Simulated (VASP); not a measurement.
# Cs3Hg: single point with PBEsol

Crystal: Cs3Hg.

```
CELL_PARAMETERS angstrom
6.78354 0.00000 0.00000
0.00000 6.78354 0.00000
0.00000 0.00000 6.78354
ATOMIC_POSITIONS crystal
Cs 0.00000 0.50000 0.50000
Cs 0.50000 0.00000 0.50000
Cs 0.50000 0.50000 0.00000
Hg 0.00000 0.00000 0.00000
```

```json
{"Program": "VASP 6.6.1", "Task": "single point", "Functional": "PBEsol", "Potentials or basis": "VASP PAW PBE potentials, release 64 (Cs_sv, Hg)", "Cutoff": "520 eV", "k mesh": "1 × 1 × 1", "Occupations": "fermi-dirac, width 0.05 eV", "Spin": "no spin polarisation"}
```

```yaml
Pressure: 0.0 GPa
```

Levels at points of the mesh, in eV from the Fermi level:
```csv
k point,band 16,band 17,band 18,band 19,band 20,band 21,band 22,band 23
"(0.00, 0.00, 0.00)",-8.47,-8.47,-5.76,-1.32,0.06,0.06,0.19,0.19
```

Wall time 27 s on 1 thread of AMD EPYC 7R13, on a shared host, peak memory 0.28 GiB.

Caveat: the k points lie up to 0.93 Å⁻¹ apart; the PAW data sets were made with another functional, which shifts forces and pressure a little; spin-orbit coupling is left out, which moves the levels of the heavy elements.
